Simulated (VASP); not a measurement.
# CsIrO3 (Pm-3m) in VASP: further runs

The runs below take CsIrO3 through single point, with PBEsol.

Everything below comes from runs of VASP 6.6.1. Logs are shortened: lines on timing, memory, paths and dates and some standing lists are left out, and cuts for length are marked.

## (1) The cell of the first run

The structure is cubic, space group Pm-3m (No. 221). The conventional cell has a = 3.994 Å, b = 3.994 Å, c = 3.994 Å, α = 90.00°, β = 90.00°, γ = 90.00°. Cs (site symmetry m-3m) has 12 O at 2.82 Å and 8 Ir at 3.46 Å within 3.7 Å. Ir (site symmetry m-3m) has 6 O at 2.00 Å within 2.6 Å. O (site symmetry 4/mmm) has 2 Ir at 2.00 Å within 2.6 Å.

## (2) Single point, PBEsol

INCAR reads:

```
SYSTEM = CsIrO3
  PREC = Accurate
  ENCUT = 700
  EDIFF = 1E-6
  ISMEAR = 1
  SIGMA = 0.1
  LREAL = .FALSE.
  LASPH = .TRUE.
  NELM = 120
  ALGO = Normal
  ISIF = 2
  LWAVE = .FALSE.
  LCHARG = .TRUE.
  GGA = PS
  LELF = .TRUE.
  LVHAR = .TRUE.
  NBANDS = 30
  GGA_COMPAT = .FALSE.
```

KPOINTS reads:

```
Automatic mesh
0
G
  6 6 6
  0 0 0
```

POSCAR reads:

```
CsIrO3
1.0
    3.9935943906      0.0000000000      0.0000000000
    0.0000000000      3.9935943906      0.0000000000
    0.0000000000      0.0000000000      3.9935943906
Cs Ir O
1 1 3
Direct
    0.0000000000      0.0000000000      0.0000000000
    0.5000000000      0.5000000000      0.5000000000
    0.5000000000      0.5000000000      0.0000000000
    0.5000000000      0.0000000000      0.5000000000
    0.0000000000      0.5000000000      0.5000000000
```

Potentials or basis: VASP PAW PBE potentials, release 64 (Cs_sv, Ir_sv_GW, O).

On the command line:

```
$ cat potpaw_PBE.64/Cs_sv/POTCAR potpaw_PBE.64/Ir_sv_GW/POTCAR potpaw_PBE.64/O/POTCAR > POTCAR
$ mpirun -np 1 vasp_std > vasp.out
```

OUTCAR:

```text
SYSTEM = CsIrO3
   PREC = Accurate
   ENCUT = 700
   EDIFF = 1E-6
   ISMEAR = 1
   LREAL = .FALSE.
   LASPH = .TRUE.
   NELM = 120
   ISIF = 2
   GGA = PS

 ion  position               nearest neighbor table
   1  0.000  0.000  0.000-
   2  0.500  0.500  0.500-   3 2.00   4 2.00   5 2.00   3 2.00   4 2.00   5 2.00
   3  0.500  0.500  0.000-   2 2.00   2 2.00
   4  0.500  0.000  0.500-   2 2.00   2 2.00
   5  0.000  0.500  0.500-   2 2.00   2 2.00

  LATTYP: Found a simple cubic cell.
 ALAT       =     3.9935943906

  Lattice vectors:

 A1 = (   3.9935943906,   0.0000000000,   0.0000000000)
 A2 = (   0.0000000000,   3.9935943906,   0.0000000000)
 A3 = (   0.0000000000,   0.0000000000,   3.9935943906)

Analysis of symmetry for initial positions (statically):
=====================================================================
 Subroutine PRICEL returns:
 Original cell was already a primitive cell.

 Routine SETGRP: Setting up the symmetry group for a
 simple cubic supercell.

 Subroutine GETGRP returns: Found 48 space group operations
 (whereof 48 operations were pure point group operations)
 out of a pool of 48 trial point group operations.

The static configuration has the point symmetry O_h .

Analysis of symmetry for dynamics (positions and initial velocities):
=====================================================================
 Subroutine PRICEL returns:
 Original cell was already a primitive cell.

 Routine SETGRP: Setting up the symmetry group for a
 simple cubic supercell.

 Subroutine GETGRP returns: Found 48 space group operations
 (whereof 48 operations were pure point group operations)
 out of a pool of 48 trial point group operations.

The dynamic configuration has the point symmetry O_h .

 Subroutine INISYM returns: Found 48 space group operations
 (whereof 48 operations are pure point group operations),
 and found     1 'primitive' translations

----------------------------------------------------------------------------------------

                                     Primitive cell

  volume of cell :      63.6930

  direct lattice vectors                    reciprocal lattice vectors
     3.993594391  0.000000000  0.000000000     0.250400993  0.000000000  0.000000000
     0.000000000  3.993594391  0.000000000     0.000000000  0.250400993  0.000000000
     0.000000000  0.000000000  3.993594391     0.000000000  0.000000000  0.250400993

  length of vectors
     3.993594391  3.993594391  3.993594391     0.250400993  0.250400993  0.250400993

  position of ions in fractional coordinates (direct lattice)
     0.000000000  0.000000000  0.000000000
     0.500000000  0.500000000  0.500000000
     0.500000000  0.500000000  0.000000000
     0.500000000  0.000000000  0.500000000
     0.000000000  0.500000000  0.500000000

  ion indices of the primitive-cell ions
   primitive index   ion index
                 1           1
                 2           2
                 3           3
                 4           4
                 5           5

----------------------------------------------------------------------------------------

 KPOINTS: Automatic mesh

Automatic generation of k-mesh.
 Grid dimensions read from file:
 generate k-points for:    6    6    6

 Generating k-lattice:

  Cartesian coordinates                     Fractional coordinates (reciprocal lattice)
     0.041733499  0.000000000  0.000000000     0.166666667  0.000000000  0.000000000
     0.000000000  0.041733499  0.000000000     0.000000000  0.166666667  0.000000000
     0.000000000  0.000000000  0.041733499     0.000000000  0.000000000  0.166666667

  Length of vectors
     0.041733499  0.041733499  0.041733499

  Shift w.r.t. Gamma in fractional coordinates (k-lattice)
     0.000000000  0.000000000  0.000000000

 Subroutine IBZKPT returns following result:
 ===========================================

 Found     20 irreducible k-points:

 Following reciprocal coordinates:
            Coordinates               Weight
  0.000000  0.000000  0.000000      1.000000
  0.166667  0.000000  0.000000      6.000000
  0.333333  0.000000  0.000000      6.000000
  0.500000  0.000000  0.000000      3.000000
  0.166667  0.166667  0.000000     12.000000
  0.333333  0.166667  0.000000     24.000000
[... 12 lines left out ...]
  0.500000  0.500000  0.333333      6.000000
  0.500000  0.500000  0.500000      1.000000
   k-points           NKPTS =     20   k-points in BZ     NKDIM =     20   number of bands    NBANDS=     30
   number of dos      NEDOS =    301   number of ions     NIONS =      5
   total plane-waves  NPLWV =  46656
   dimension x,y,z NGX =    36 NGY =   36 NGZ =   36
   dimension x,y,z NGXF=    72 NGYF=   72 NGZF=   72
   ions per type =               1   1   3
   NGX,Y,Z   is equivalent  to a cutoff of  14.99, 14.99, 14.99 a.u.
   NGXF,Y,Z  is equivalent  to a cutoff of  29.97, 29.97, 29.97 a.u.
 SYSTEM =  CsIrO3
   PREC   = accura    normal or accurate (medium, high low for compatibility)
   ISTART =      0    job   : 0-new  1-cont  2-samecut
   ICHARG =      2    charge: 1-file 2-atom 10-const
   ISPIN  =      1    spin polarized calculation?
   LNONCOLLINEAR =      F non collinear calculations
   LSORBIT =      F    spin-orbit coupling
   LASPH  =      T    aspherical Exc in radial PAW
   ENCUT  =  700.0 eV  51.45 Ry    7.17 a.u.   8.62  8.62  8.62*2*pi/ulx,y,z
   NELM   =    120;   NELMIN=  2; NELMDL= -5     # of ELM steps
   EDIFF  = 0.1E-05   stopping-criterion for ELM
   LREAL  =      F    real-space projection
   EDIFFG = 0.1E-04   stopping-criterion for IOM
   NSW    =      0    number of steps for IOM
   IBRION =     -1    ionic relax: 0-MD 1-quasi-New 2-CG
   NFREE  =      0    steps in history (QN), initial steepest desc. (CG)
   ISIF   =      2    stress and relaxation
   ISYM   =      2    0-nonsym 1-usesym 2-fastsym
   POTIM  = 0.5000    time-step for ionic-motion
   TEBEG  =    0.0;   TEEND  =   0.0 temperature during run
   PSTRESS=    0.0 pullay stress
   NELECT =      44.0000    total number of electrons
   NUPDOWN=      -1.0000    fix difference up-down
   EMIN   =  10.00;   EMAX   =-10.00  energy-range for DOS
   EFERMI =   0.00;   METHOD = LEGACY
   ISMEAR =     1;   SIGMA  =   0.10  broadening in eV -4-tet -1-fermi 0-gaus
   EFERMI_NEDOS =   21; number of points for ismear=-14 and -15
   IALGO  =     38    algorithm
   IMIX   =      4    mixing-type and parameters
     AMIX     =   0.40;   BMIX     =  1.00
     AMIX_MAG =   1.60;   BMIX_MAG =  1.00
  volume/ion in A,a.u.               =      12.74        85.96
  Fermi-wavevector in a.u.,A,eV,Ry     =   1.447200  2.734811 28.495861  2.094387
  Thomas-Fermi vector in A             =   2.565182
   LORBIT       =      0    0 simple, 1 ext, 2 COOP (PROOUT), +10 PAW based schemes
   GGA     = PS    functional components
   LHFCALC =     F    Hartree Fock is set to
   AEXX    =    0.0000 exact exchange contribution
   IVDW    =     0    specifies the selected vdW correction
   LEPSILON=     F    determine dielectric tensor
   LRPA    =     F    only Hartree local field effects (RPA)
 non-spin polarized calculation
 Methfessel and Paxton  Order N= 1 SIGMA  =   0.10
  energy-cutoff  :      700.00
  volume of cell :       63.69
 maximum number of plane-waves:      2721
 NGX is ok and might be reduce to    36
   NGX = 17   NGY = 17   NGZ = 17

 number of electron      44.0000004 magnetization

 Free energy of the ion-electron system (eV)
  ---------------------------------------------------
  ext. energy  EPLUGINS =         0.00000000
  ---------------------------------------------------
  free energy    TOTEN  =       -30.78357282 eV

  energy without entropy =      -30.78571523  energy(sigma->0) =      -30.78428696

 E-fermi :   5.2914     XC(G=0): -12.1541

 val. band max:        5.2461194020   @ k =   0.5000   0.3333   0.0000
 cond. band min:       5.3051998453   @ k =   0.5000   0.1667   0.1667
 fundamental gap:      0.0590804433
 Fermi energy:         5.2914115698

 k-point     1 :       0.0000    0.0000    0.0000
  band No.  band energies     occupation
      1     -89.0136      2.00000
      2     -45.7017      2.00000
      3     -45.7017      2.00000
      4     -45.7017      2.00000
      5     -15.4109      2.00000
      6     -13.0841      2.00000
[... 22 lines left out ...]
     29      15.2658      0.00000
     30      15.2658      0.00000

 k-point     2 :       0.1667    0.0000    0.0000
  band No.  band energies     occupation
      1     -89.0135      2.00000
      2     -45.7036      2.00000
      3     -45.7016      2.00000
      4     -45.7016      2.00000
      5     -15.2524      2.00000
      6     -13.0773      2.00000
[... 22 lines left out ...]
     29      15.1283      0.00000
     30      15.4017      0.00000

 k-point     3 :       0.3333    0.0000    0.0000
  band No.  band energies     occupation
      1     -89.0136      2.00000
      2     -45.7075      2.00000
      3     -45.7014      2.00000
      4     -45.7014      2.00000
      5     -14.8230      2.00000
      6     -13.4269      2.00000
[... 22 lines left out ...]
     29      14.8655      0.00000
     30      15.5333      0.00000

 k-point     4 :       0.5000    0.0000    0.0000
  band No.  band energies     occupation
      1     -89.0135      2.00000
      2     -45.7094      2.00000
      3     -45.7013      2.00000
      4     -45.7013      2.00000
      5     -14.3988      2.00000
      6     -13.8710      2.00000
[... 484 lines left out ...]
     29      15.7321      0.00000
     30      16.9453      0.00000

 k-point    19 :       0.5000    0.5000    0.3333
  band No.  band energies     occupation
      1     -89.0134      2.00000
      2     -45.7086      2.00000
      3     -45.7086      2.00000
      4     -45.7066      2.00000
      5     -13.7834      2.00000
      6     -12.8247      2.00000
[... 22 lines left out ...]
     29      16.2932      0.00000
     30      17.1799      0.00000

 k-point    20 :       0.5000    0.5000    0.5000
  band No.  band energies     occupation
      1     -89.0133      2.00000
      2     -45.7085      2.00000
      3     -45.7085      2.00000
      4     -45.7085      2.00000
      5     -13.7399      2.00000
      6     -12.5931      2.00000
[... 22 lines left out ...]
     29      17.3129      0.00000
     30      17.7491      0.00000

------------------------ aborting loop because EDIFF is reached ----------------------------------------

  FORCE on cell =-STRESS in cart. coord.  units (eV):
  Direction    XX          YY          ZZ          XY          YZ          ZX
  --------------------------------------------------------------------------------------
  -------------------------------------------------------------------------------------
  Total        0.9272830      0.9272830      0.9272830     -0.0000000     -0.0000000     -0.0000000
  in kB       23.3255024     23.3255024     23.3255024     -0.0000000     -0.0000000     -0.0000000
  external PRESSURE =      23.3255024 kB  Pullay stress =       0.0000000 kB

 VOLUME and BASIS-vectors are now :
 -----------------------------------------------------------------------------
  energy-cutoff  :      700.00
  volume of cell :       63.69
      direct lattice vectors                 reciprocal lattice vectors
     3.993594391  0.000000000  0.000000000     0.250400993  0.000000000  0.000000000
     0.000000000  3.993594391  0.000000000     0.000000000  0.250400993  0.000000000
     0.000000000  0.000000000  3.993594391     0.000000000  0.000000000  0.250400993

 POSITION                                       TOTAL-FORCE (eV/Angst)
 -----------------------------------------------------------------------------------
      0.00000      0.00000      0.00000         0.000000      0.000000      0.000000
      1.99680      1.99680      1.99680         0.000000      0.000000      0.000000
      1.99680      1.99680      0.00000         0.000000      0.000000      0.000000
      1.99680      0.00000      1.99680         0.000000      0.000000      0.000000
      0.00000      1.99680      1.99680         0.000000      0.000000      0.000000
 -----------------------------------------------------------------------------------
    total drift:                                0.000000      0.000000      0.000000

  FREE ENERGIE OF THE ION-ELECTRON SYSTEM (eV)
  ---------------------------------------------------
  free  energy   TOTEN  =       -30.7835728248 eV

  energy  without entropy=      -30.7857152281  energy(sigma->0) =      -30.78428696
```

Wall time 52 s (1 thread of Intel Xeon Platinum 8488C (Sapphire Rapids), shared host); peak memory 0.24 GiB.

Results:

```
Free energy            : -30.7836 eV
Pressure               : 2.3 GPa
Band gap on the k mesh : zero (bands 22 and 23 overlap by 2.43 eV)
```

Levels at points of the mesh, in eV from the Fermi level:
| k point | band 18 | band 19 | band 20 | band 21 | band 22 | band 23 | band 24 | band 25 | band 26 | band 27 |
| --- | --- | --- | --- | --- | --- | --- | --- | --- | --- | --- |
| (0.00, 0.00, 0.00) | -2.63 | -2.63 | -2.63 | -1.29 | -1.29 | -1.29 | -0.60 | -0.60 | 5.56 | 5.77 |
| (0.50, 0.00, 0.00) | -3.20 | -3.20 | -2.64 | -2.64 | -0.59 | 0.09 | 0.09 | 2.29 | 7.65 | 8.46 |
| (0.50, 0.50, 0.00) | -1.59 | -1.53 | -1.53 | -0.08 | -0.08 | 0.44 | 0.67 | 5.76 | 8.28 | 9.12 |
| (0.50, 0.50, 0.50) | -1.54 | -1.54 | -1.54 | 1.14 | 1.14 | 1.14 | 5.76 | 5.76 | 6.87 | 6.87 |

Caveat: the PAW data sets were made with another functional, which shifts forces and pressure a little; spin-orbit coupling is left out, which moves the levels of the heavy elements.

## (3) Single point, PBEsol

This run uses another cell than the first one, of 12.61 Å³/atom.

INCAR reads:

```
SYSTEM = CsIrO3
PREC = Accurate ; ENCUT = 700
EDIFF = 1E-6 ; ISMEAR = 1
SIGMA = 0.1 ; LREAL = .False.
LASPH = .True. ; NELM = 120
ALGO = Normal ; ISIF = 2
LWAVE = .False. ; LCHARG = .False.
GGA = PS ; NBANDS = 30
GGA_COMPAT = .False.
```

KPOINTS reads:

```
Automatic mesh
0
Gamma
  6 6 6
  0 0 0
```

Changes to POSCAR since step 2:

```diff
@@ -2,5 +2,5 @@
 1.0
-    3.9935943906      0.0000000000      0.0000000000
-    0.0000000000      3.9935943906      0.0000000000
-    0.0000000000      0.0000000000      3.9935943906
+    3.9797564367      0.0000000000      0.0000000000
+    0.0000000000      3.9797564367      0.0000000000
+    0.0000000000      0.0000000000      3.9797564367
 Cs Ir O
```

Potentials or basis: VASP PAW PBE potentials, release 64 (Cs_sv, Ir_sv_GW, O).

On the command line:

```
$ cat potpaw_PBE.64/Cs_sv/POTCAR potpaw_PBE.64/Ir_sv_GW/POTCAR potpaw_PBE.64/O/POTCAR > POTCAR
$ mpirun -np 1 vasp_std > vasp.out
```

OUTCAR:

```text
SYSTEM = CsIrO3
   PREC = Accurate
   ENCUT = 700
   EDIFF = 1E-6
   ISMEAR = 1
   LREAL = .False.
   LASPH = .True.
   NELM = 120
   ISIF = 2
   GGA = PS

 ion  position               nearest neighbor table
   1  0.000  0.000  0.000-
   2  0.500  0.500  0.500-   3 1.99   4 1.99   5 1.99   3 1.99   4 1.99   5 1.99
   3  0.500  0.500  0.000-   2 1.99   2 1.99
   4  0.500  0.000  0.500-   2 1.99   2 1.99
   5  0.000  0.500  0.500-   2 1.99   2 1.99

  LATTYP: Found a simple cubic cell.
[... 855 lines left out ...]
  --------------------------------------------------------------------------------------
  -------------------------------------------------------------------------------------
  Total        1.7014519      1.7014519      1.7014519     -0.0000000      0.0000000     -0.0000000
  in kB       43.2474769     43.2474769     43.2474769     -0.0000000      0.0000000     -0.0000000
  external PRESSURE =      43.2474769 kB  Pullay stress =       0.0000000 kB

 VOLUME and BASIS-vectors are now :
 -----------------------------------------------------------------------------
  energy-cutoff  :      700.00
  volume of cell :       63.03
      direct lattice vectors                 reciprocal lattice vectors
     3.979756437  0.000000000  0.000000000     0.251271658  0.000000000  0.000000000
     0.000000000  3.979756437  0.000000000     0.000000000  0.251271658  0.000000000
     0.000000000  0.000000000  3.979756437     0.000000000  0.000000000  0.251271658

 POSITION                                       TOTAL-FORCE (eV/Angst)
 -----------------------------------------------------------------------------------
      0.00000      0.00000      0.00000         0.000000      0.000000      0.000000
      1.98988      1.98988      1.98988         0.000000      0.000000      0.000000
      1.98988      1.98988      0.00000         0.000000      0.000000      0.000000
      1.98988      0.00000      1.98988         0.000000      0.000000      0.000000
      0.00000      1.98988      1.98988         0.000000      0.000000      0.000000
 -----------------------------------------------------------------------------------
    total drift:                                0.000000      0.000000      0.000000

  FREE ENERGIE OF THE ION-ELECTRON SYSTEM (eV)
  ---------------------------------------------------
  free  energy   TOTEN  =       -30.7683897884 eV

  energy  without entropy=      -30.7709295132  energy(sigma->0) =      -30.76923636
```

Wall time 29 s (1 thread of Intel Xeon 6975P-C (Granite Rapids), shared host); peak memory 0.24 GiB.

Results:

| Quantity | Value |
| --- | --- |
| Free energy | -30.7684 eV |
| Pressure | 4.3 GPa |
| Band gap on the k mesh | zero (bands 22 and 23 overlap by 2.46 eV) |

Caveat: the cell stands under pressure; the PAW data sets were made with another functional, which shifts forces and pressure a little; spin-orbit coupling is left out, which moves the levels of the heavy elements.

## (4) Single point, PBEsol

This run uses another cell than the first one, of 12.37 Å³/atom.

INCAR reads:

```
PREC = Accurate
ENCUT = 700
EDIFF = 1E-6
ISMEAR = 1
SIGMA = 0.1
LREAL = F
LASPH = T
NELM = 120
ALGO = Normal
ISIF = 2
LWAVE = F
LCHARG = F
GGA = PS
NBANDS = 30
GGA_COMPAT = F
```

KPOINTS reads:

```
regular mesh
0
Gamma
  6 6 6
```

Changes to POSCAR since step 3:

```diff
@@ -2,5 +2,5 @@
 1.0
-    3.9797564367      0.0000000000      0.0000000000
-    0.0000000000      3.9797564367      0.0000000000
-    0.0000000000      0.0000000000      3.9797564367
+    3.9546613154      0.0000000000      0.0000000000
+    0.0000000000      3.9546613154      0.0000000000
+    0.0000000000      0.0000000000      3.9546613154
 Cs Ir O
```

On the command line:

```
$ cat potpaw_PBE.64/Cs_sv/POTCAR potpaw_PBE.64/Ir_sv_GW/POTCAR potpaw_PBE.64/O/POTCAR > POTCAR
$ mpirun -np 1 vasp_std > vasp.out
```

It took 38 s on 1 thread of Intel Xeon 6975P-C (Granite Rapids), shared host; peak memory 0.24 GiB.

It converged, with:

```
Free energy            : -30.7191 eV
Pressure               : 8.4 GPa
Band gap on the k mesh : zero (bands 22 and 23 overlap by 2.53 eV)
```

Levels at points of the mesh, in eV from the Fermi level:
```csv
k point,band 19,band 20,band 21,band 22,band 23,band 24,band 25,band 26
"(0.00, 0.00, 0.00)",-2.79,-2.79,-1.32,-1.32,-1.32,-0.52,-0.52,5.66
"(0.50, 0.00, 0.00)",-3.33,-2.79,-2.79,-0.51,0.09,0.09,2.48,7.63
"(0.50, 0.50, 0.00)",-1.57,-1.57,-0.08,-0.08,0.46,0.81,6.02,8.36
"(0.50, 0.50, 0.50)",-1.65,-1.65,1.21,1.21,1.21,6.02,6.02,6.87
```

Caveat: the cell stands under pressure; the PAW data sets were made with another functional, which shifts forces and pressure a little; spin-orbit coupling is left out, which moves the levels of the heavy elements.

(Part 1 of 2 ends here.)

The gap in the log of VASP goes by the Fermi energy; the results here count the filled bands.